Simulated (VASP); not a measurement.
# GaN: GW quasiparticle gap

How does the gap of GaN change from the starting functional to GW? The cell is of the wurtzite type, one of the forms listed for this formula. The start is a cell from a database of measured crystal structures.

Program: VASP 6.6.1. Level of theory: PBE; plane waves and PAW (Ga_d_GW, N_GW), in the first sound run; inputs show where later runs differ. Results are calculated unless marked as measured.

The experiments to compare with:

For GaN, wurtzite (literature experimental value, sample not described, 2 K), “On the origin of Blue Luminescence in Mg doped GaN” (2017, arxiv:1708.04036) quotes earlier work: band gap (band gap at 2 K) 3.51 eV [Literature value quoted for comparison without method or sample details; may be an …].

The database entry behind the starting cell differs from later determinations by our own check (about 0.3 % short, ideal inner coordinate), so it need not match the best structure at ambient conditions.

### 1. Set-up

It takes space group P6_3mc (No. 186, hexagonal). Conventional cell: a = 3.180 Å, b = 3.180 Å, c = 5.166 Å, α = 90.00°, β = 90.00°, γ = 120.00°. Nearest to Ga lie 4 N at 1.94 to 1.95 Å. Nearest to N lie 4 Ga at 1.94 to 1.95 Å. Farther neighbours and most contacts between anions are not listed.

### 2. Ground state

The orbitals come from a self-consistent PBE run with a tight EDIFF and a narrow smearing. KPOINTS_OPT adds the bands along a path, which shows whether the mesh holds the band edges.

The input, INCAR:

```
SYSTEM = GaN
PREC = Accurate
ENCUT = 450
EDIFF = 1E-08
NELM = 100
ISMEAR = 0
SIGMA = 0.01
LREAL = .FALSE.
ALGO = Normal
GGA = PE
NBANDS = 24
LORBIT = 11
LWAVE = .TRUE.
LCHARG = .FALSE.
KPAR = 8
```

The input, POSCAR:

```
GaN
1.0
    3.1800000000      0.0000000000      0.0000000000
   -1.5900000000      2.7539607840      0.0000000000
    0.0000000000      0.0000000000      5.1660000000
Ga N
2 2
Direct
    0.3333333333      0.6666666667      0.0000000000
    0.6666666667      0.3333333333      0.5000000000
    0.3333333333      0.6666666667      0.3750000000
    0.6666666667      0.3333333333      0.8750000000
```

The input, KPOINTS:

```
Automatic mesh
0
Gamma
6 6 4
0 0 0
```

The input, KPOINTS_OPT:

```
Line mode
12
Line-mode
Reciprocal
  0.00000000   0.00000000   0.00000000 GAMMA
  0.50000000   0.00000000   0.00000000 M

  0.50000000   0.00000000   0.00000000 M
  0.33333333   0.33333333   0.00000000 K

  0.33333333   0.33333333   0.00000000 K
  0.00000000   0.00000000   0.00000000 GAMMA

  0.00000000   0.00000000   0.00000000 GAMMA
  0.00000000   0.00000000   0.50000000 A

  0.00000000   0.00000000   0.50000000 A
  0.50000000   0.00000000   0.50000000 L

  0.50000000   0.00000000   0.50000000 L
  0.33333333   0.33333333   0.50000000 H

  0.33333333   0.33333333   0.50000000 H
  0.00000000   0.00000000   0.50000000 A

  0.50000000   0.00000000   0.50000000 L
  0.50000000   0.00000000   0.00000000 M

  0.33333333   0.33333333   0.00000000 K
  0.33333333   0.33333333   0.50000000 H
```

PAW data sets: Ga_d_GW and N_GW (PBE family, release 64).

Launch:

```bash
$ mpirun -np 8 vasp_std
```

The log of the run:

```text
[banner, memory and clock lines left out]
running    8 mpi-ranks, on    1 nodes
 distrk:  each k-point on    1 cores,    8 groups
 distr:  one band on    1 cores,    1 groups

 POSCAR found type information on POSCAR GaN
 POSCAR found :  2 types and       4 ions
|                                                                             |
|           W    W    AA    RRRRR   N    N  II  N    N   GGGG   !!!           |
|           W    W   A  A   R    R  NN   N  II  NN   N  G    G  !!!           |
|           W    W  A    A  R    R  N N  N  II  N N  N  G       !!!           |
|           W WW W  AAAAAA  RRRRR   N  N N  II  N  N N  G  GGG   !            |
|           WW  WW  A    A  R   R   N   NN  II  N   NN  G    G                |
|           W    W  A    A  R    R  N    N  II  N    N   GGGG   !!!           |
|                                                                             |
|     For optimal performance we recommend to set                             |
|       NCORE = 2 up to number-of-cores-per-socket                            |
|     NCORE specifies how many cores store one orbital (NPAR=cpu/NCORE).      |
|     This setting can greatly improve the performance of VASP for DFT.       |
|     The default, NCORE=1 might be grossly inefficient on modern             |
|     multi-core architectures or massively parallel machines. Do your        |
|     Unfortunately you need to use the default for GW and RPA                |
|     calculations (for HF NCORE is supported but not extensively tested      |
|     yet).                                                                   |
|                                                                             |

 LDA part: xc-table for (Slater+PW92), standard interpolation
 POSCAR, INCAR and KPOINTS ok, starting setup
 FFT: planning ... GRIDC
 FFT: planning ... GRID_SOFT
 FFT: planning ... GRID
 WAVECAR not read
 entering main loop
       N       E                     dE             d eps       ncg     rms          rms(c)
DAV:   1     0.388326237179E+03    0.38833E+03   -0.18587E+04  1008   0.231E+03
DAV:   2     0.223334842380E+02   -0.36599E+03   -0.35220E+03  1168   0.542E+02
DAV:   3    -0.262791820977E+02   -0.48613E+02   -0.48127E+02  1200   0.232E+02
DAV:   4    -0.282625564375E+02   -0.19834E+01   -0.19778E+01  1384   0.555E+01
DAV:   5    -0.283105979442E+02   -0.48042E-01   -0.48033E-01  1248   0.776E+00    0.159E+01
DAV:   6    -0.242028680416E+02    0.41077E+01   -0.13145E+01  1920   0.613E+01    0.731E+00
DAV:   7    -0.242660609664E+02   -0.63193E-01   -0.12200E+00  1264   0.117E+01    0.455E+00
DAV:   8    -0.242645432822E+02    0.15177E-02   -0.17532E-01  1616   0.759E+00    0.826E-01
DAV:   9    -0.242523469898E+02    0.12196E-01   -0.67371E-02  1656   0.608E+00    0.162E-01
DAV:  10    -0.242524950345E+02   -0.14804E-03   -0.45884E-03  1536   0.984E-01    0.827E-02
DAV:  11    -0.242526250780E+02   -0.13004E-03   -0.75283E-04  1680   0.359E-01    0.282E-02
DAV:  12    -0.242526218022E+02    0.32758E-05   -0.74240E-05  1584   0.990E-02    0.709E-03
DAV:  13    -0.242526220893E+02   -0.28713E-06   -0.51814E-06  1536   0.360E-02    0.231E-03
DAV:  14    -0.242526219668E+02    0.12247E-06   -0.88854E-07  1528   0.193E-02    0.220E-04
DAV:  15    -0.242526220035E+02   -0.36727E-07   -0.83578E-08  1456   0.448E-03    0.165E-04
DAV:  16    -0.242526220221E+02   -0.18591E-07   -0.90261E-09   872   0.119E-03    0.440E-05
DAV:  17    -0.242526220211E+02    0.10587E-08   -0.13916E-09   696   0.881E-04
   1 F= -.24252622E+02 E0= -.24252622E+02  d E =-.263889E-38
 Start KPOINTS_OPT (optional k-point list driver)
k-point batch [1-21\108]
       N       E                     dE             ncg
DAV:   1     0.486392341190E+04   -0.15136E+05     1008
DAV:   2    -0.253753509199E+04   -0.74015E+04     1080
DAV:   3    -0.354456469933E+04   -0.10070E+04     1304
DAV:   4    -0.358290738719E+04   -0.38343E+02     1264
DAV:   5    -0.358408791188E+04   -0.11805E+01     1384
DAV:   6    -0.358413384940E+04   -0.45938E-01     1400
DAV:   7    -0.358413478718E+04   -0.93778E-03     1400
DAV:   8    -0.358413482230E+04   -0.35120E-04     1416
DAV:   9    -0.358413482291E+04   -0.60922E-06     1400
DAV:  10    -0.358413482292E+04   -0.11873E-07      936
DAV:  11    -0.358413482292E+04   -0.29122E-08      944
[...]
k-point batch [106-108\108]
       N       E                     dE             ncg
DAV:   1     0.249744749950E+05   -0.38806E+04      144
DAV:   2     0.239056084657E+05   -0.10689E+04      144
DAV:   3     0.237618356720E+05   -0.14377E+03      192
DAV:   4     0.237565324636E+05   -0.53032E+01      168
DAV:   5     0.237563914352E+05   -0.14103E+00      192
DAV:   6     0.237563822749E+05   -0.91602E-02      192
DAV:   7     0.237563821856E+05   -0.89356E-04      192
DAV:   8     0.237563821794E+05   -0.61477E-05      200
DAV:   9     0.237563821794E+05   -0.42943E-07      184
DAV:  10     0.237563821794E+05   -0.10223E-08      104
 writing wavefunctions
```

Elapsed: 12 s, on 8 MPI ranks of AMD EPYC 7R43, shared host; peak memory 1.2 GiB.

Lines that name or quote the potential files are left out of all logs, and their timing lines are given in words.

OUTCAR, selected parts (step 2):

```text
ion  position               nearest neighbor table
   1  0.333  0.667  0.000-   3 1.94   4 1.95   4 1.95   4 1.95
   2  0.667  0.333  0.500-   4 1.94   3 1.95   3 1.95   3 1.95
   3  0.333  0.667  0.375-   1 1.94   2 1.95   2 1.95   2 1.95
   4  0.667  0.333  0.875-   2 1.94   1 1.95   1 1.95   1 1.95

  LATTYP: Found a hexagonal cell.
 ALAT       =     3.1800000000
 C/A-ratio  =     1.6245283019

 Subroutine GETGRP returns: Found 12 space group operations
 (whereof  6 operations were pure point group operations)

The static configuration has the point symmetry C_3v.
 The point group associated with its full space group is C_6v.

 Found     21 irreducible k-points:

   k-points           NKPTS =     21   k-points in BZ     NKDIM =     21   number of bands    NBANDS=     24

   dimension x,y,z NGX =    24 NGY =   24 NGZ =   36
   dimension x,y,z NGXF=    48 NGYF=   48 NGZF=   72

   ENCUT  =  450.0 eV  33.07 Ry    5.75 a.u.   5.50  5.50  8.94*2*pi/ulx,y,z

   NELECT =      36.0000    total number of electrons

 k-points in reciprocal lattice and weights: Automatic mesh
   0.00000000  0.00000000  0.00000000       0.007
   0.16666667  0.00000000  0.00000000       0.042
   0.33333333  0.00000000  0.00000000       0.042
   0.50000000  0.00000000  0.00000000       0.021
   0.16666667  0.16666667  0.00000000       0.042
   0.33333333  0.16666667  0.00000000       0.083
   0.33333333  0.33333333  0.00000000       0.014
   0.00000000  0.00000000  0.25000000       0.014
   0.16666667  0.00000000  0.25000000       0.083
[...]
0.33333333  0.16666667  0.50000000       0.083
   0.33333333  0.33333333  0.50000000       0.014

 average (electrostatic) potential at core
       1 -63.5932       2 -63.5932       3 -61.2625       4 -61.2625

 E-fermi :   5.3341

 k-point     1 :       0.0000    0.0000    0.0000
  band No.  band energies     occupation
    ...
     14       4.1848      2.00000
     15       4.1848      2.00000
     16       5.1853      2.00000
     17       5.2450      2.00000
     18       5.2450      2.00000
     19       7.2155      0.00000
     20       9.5431      0.00000
     21      14.5038      0.00000
     22      15.1550      0.00000
     23      15.1550      0.00000
    ...

 k-point     2 :       0.1667    0.0000    0.0000
  band No.  band energies     occupation
    ...
     14       2.4952      2.00000
     15       3.5240      2.00000
     16       3.6702      2.00000
     17       4.8933      2.00000
     18       5.0060      2.00000
     19       8.7344      0.00000
     20      10.8222      0.00000
     21      13.4271      0.00000
     22      14.2043      0.00000
     23      15.7357      0.00000
    ...

 k-point     3 :       0.3333    0.0000    0.0000
  band No.  band energies     occupation
    ...
     14       0.3044      2.00000
     15       1.3346      2.00000
     16       2.8293      2.00000
     17       3.9366      2.00000
     18       4.5029      2.00000
     19      10.1562      0.00000
     20      11.0154      0.00000
     21      11.9810      0.00000
     22      13.7320      0.00000
     23      15.6321      0.00000
    ...

  Total        1.4077290      1.4077290      2.0185812      0.0000000      0.0000000      0.0000000
  in kB       49.8528922     49.8528922     71.4854288      0.0000000      0.0000000      0.0000000
  external PRESSURE =      57.0637377 kB  Pullay stress =       0.0000000 kB

  energy-cutoff  :      450.00
  volume of cell :       45.24
      direct lattice vectors                 reciprocal lattice vectors
     3.180000000  0.000000000  0.000000000     0.314465409  0.181556688  0.000000000
    -1.590000000  2.753960784  0.000000000     0.000000000  0.363113377  0.000000000
     0.000000000  0.000000000  5.166000000     0.000000000  0.000000000  0.193573364

 POSITION                                       TOTAL-FORCE (eV/Angst)
 -----------------------------------------------------------------------------------
     -0.00000      1.83597      0.00000         0.000000     -0.000000     -0.135155
      1.59000      0.91799      2.58300        -0.000000      0.000000     -0.135155
     -0.00000      1.83597      1.93725         0.000000     -0.000000      0.135155
      1.59000      0.91799      4.52025         0.000000     -0.000000      0.135155
 -----------------------------------------------------------------------------------
    total drift:                               -0.000000      0.000000      0.000347

  FREE ENERGIE OF THE ION-ELECTRON SYSTEM (eV)
  ---------------------------------------------------
  free  energy   TOTEN  =       -24.2526220211 eV

  energy  without entropy=      -24.2526220211  energy(sigma->0) =      -24.25262202

 total charge
# of ion       s       p       d       tot
------------------------------------------
    1        0.780   0.909  10.135  11.824
    2        0.780   0.909  10.135  11.824
    3        1.199   2.465   0.000   3.664
    4        1.199   2.465   0.000   3.664
--------------------------------------------------
tot          3.959   6.748  20.270  30.976

[... 3 further parts left out ...]
```

Numbers from this step:

```yaml
free_energy_toten: -24.25 eV
fermi_energy: 5.334 eV
pressure: 5.706 GPa
least_gap_on_mesh_and_path: 1.970 eV
least_direct_gap_on_mesh_and_path: 1.970 eV
```

The highest empty bands on the path are converged less tightly, to about 0.1 eV. The electronic bands at the labelled points (eV, zero at the valence-band top; v1 is the highest filled band, c1 the lowest empty one):

| point | v4 | v3 | v2 | v1 | c1 | c2 | c3 | c4 |
| --- | --- | --- | --- | --- | --- | --- | --- | --- |
| Γ | -1.06 | -0.06 | 0.00 | 0.00 | 1.97 | 4.30 | 9.26 | 9.91 |
| 0.45 of the way | -2.56 | -1.90 | -0.62 | -0.42 | 4.13 | 5.94 | 7.59 | 8.64 |
| M | -4.28 | -2.78 | -2.26 | -0.99 | 5.07 | 5.61 | 6.07 | 8.67 |
| 0.45 of the way | -4.24 | -3.53 | -2.39 | -1.76 | 5.66 | 6.42 | 6.53 | 8.54 |
| K | -5.34 | -3.04 | -3.04 | -2.72 | 5.12 | 7.88 | 7.88 | 8.44 |
| 0.45 of the way | -4.02 | -2.70 | -1.21 | -1.10 | 5.31 | 6.85 | 7.29 | 7.62 |
| Γ | -1.06 | -0.06 | 0.00 | 0.00 | 1.97 | 4.30 | 9.26 | 9.91 |
| 0.45 of the way | -0.94 | -0.94 | -0.14 | -0.14 | 3.02 | 4.39 | 8.92 | 9.77 |
| A | -0.54 | -0.54 | -0.54 | -0.54 | 4.29 | 4.29 | 8.54 | 8.54 |
| 0.45 of the way | -2.03 | -2.03 | -1.20 | -1.20 | 5.32 | 5.32 | 7.66 | 7.66 |
| L | -1.96 | -1.96 | -1.93 | -1.93 | 4.42 | 4.42 | 7.84 | 7.84 |
| 0.45 of the way | -3.08 | -3.08 | -1.63 | -1.63 | 5.26 | 5.26 | 8.15 | 8.15 |
| H | -4.23 | -4.23 | -1.51 | -1.51 | 6.49 | 6.49 | 7.33 | 7.33 |
| 0.45 of the way | -2.32 | -2.32 | -1.88 | -1.88 | 5.72 | 5.72 | 7.80 | 7.80 |
| A | -0.54 | -0.54 | -0.54 | -0.54 | 4.29 | 4.29 | 8.54 | 8.54 |
| jump to L | -1.96 | -1.96 | -1.93 | -1.93 | 4.42 | 4.42 | 7.84 | 7.84 |
| 0.45 of the way | -3.20 | -2.51 | -1.68 | -1.35 | 4.26 | 5.09 | 7.73 | 7.82 |
| M | -4.28 | -2.78 | -2.26 | -0.99 | 5.07 | 5.61 | 6.07 | 8.67 |
| jump to K | -5.34 | -3.04 | -3.04 | -2.72 | 5.12 | 7.88 | 7.88 | 8.44 |
| 0.45 of the way | -5.09 | -3.15 | -2.34 | -2.34 | 5.77 | 7.36 | 7.36 | 8.26 |
| H | -4.23 | -4.23 | -1.51 | -1.51 | 6.49 | 6.49 | 7.33 | 7.33 |

Of the projections kept (Ga, N), the largest for each band there; the rest of the weight can lie on other orbitals:

| point | v4 | v3 | v2 | v1 | c1 | c2 | c3 | c4 |
| --- | --- | --- | --- | --- | --- | --- | --- | --- |
| Γ | N 0.71 | N 0.78 | N 0.78 | N 0.78 | N 0.59 | Ga 0.71 | N 0.82 | Ga 1.00 |
| M | N 0.54 | N 0.65 | N 0.63 | N 0.73 | Ga 0.88 | Ga 0.59 | Ga 0.52 | N 0.64 |
| K | N 0.54 | N 0.60 | N 0.60 | N 0.63 | Ga 0.89 | N 0.56 | N 0.56 | N 0.72 |
| Γ | N 0.71 | N 0.78 | N 0.78 | N 0.78 | N 0.59 | Ga 0.71 | N 0.82 | Ga 1.00 |
| A | N 0.74 | N 0.74 | N 0.74 | N 0.74 | N 0.54 | N 0.54 | Ga 0.63 | Ga 0.63 |
| L | N 0.68 | N 0.68 | N 0.67 | N 0.67 | Ga 0.73 | Ga 0.73 | Ga 0.76 | Ga 0.76 |

The electronic bands as a text plot (rows in eV, shown from -7.1 to 7.3 only):

```
    7.0 |    +     +   + +                     +           +   ++
    6.4 |     ++  +     + ++                  +++           +  ++
    5.8 |   ++++++++    +   +                +   ++++         +
    5.2 |  +  ++++  ++++ +           +++    +        +    ++++
    4.6 |++  +            +  + ++++++   ++++          ++ + +
    4.0 |   +              +  +   +                     +++
    3.4 |  +                +    +
    2.8 | +                     +
    2.2 |+                   +++
    1.6 |
    1.0 |
    0.4 |
   -0.2 |****               *******
   -0.8 |** ******       ***  ********                ***  **
   -1.4 |***  *   *     ** ***  *     **    ******  **   **     *
   -2.0 |  *** *** *   *  * *    *   *******      ****   * **  *
   -2.6 |   * ********** * **               *     *      ******
   -3.2 |    *    * *** * **      *          *   *        *   **
   -3.8 |   *      *   * **        ***        * *     ***  *    *
   -4.4 |    *******   ***        *   *        *    **      *   *
   -5.0 |     ******* *                *           *        ****
   -5.6 |           *****        *      *        **        * **
   -6.2 |   ********     **     *        *  *****        ** *  **
   -6.8 |***               *****          **             ***
         Γ      M    K        Γ   A       L    H       A|L M|K  H
```

The cell has a gap of 1.97 eV on mesh and path and a pressure of +5.7 GPa, which holds the misfit of the given cell and coordinates with this functional, and any error of cutoff, mesh and data sets. Spin-orbit coupling is left out, which can shift or reorder these edges. Forces of up to 0.14 eV/Å remain in these settings.

(Part 1 of 4 ends here.)

[Lines on the potential files, build, host, timing and source positions are cut from VASP's logs without a mark.]

[Logs are printed without paths, hosts, clocks, repeated set-up lines and the standing remarks that a program may print on its own settings, such as how far it seeks lower states.]

[Hosts, paths, dates, database ids (printed as entryN), source tags and the programs' standing remarks are cut or masked in the printed files.]

[Pressures printed for these runs are not shown converged in the cutoff: they can be off by several GPa and have the wrong sign.]

[In band tables of VASP the shares of atoms and orbitals are scaled to a sum of 1 inside the atoms' spheres.]
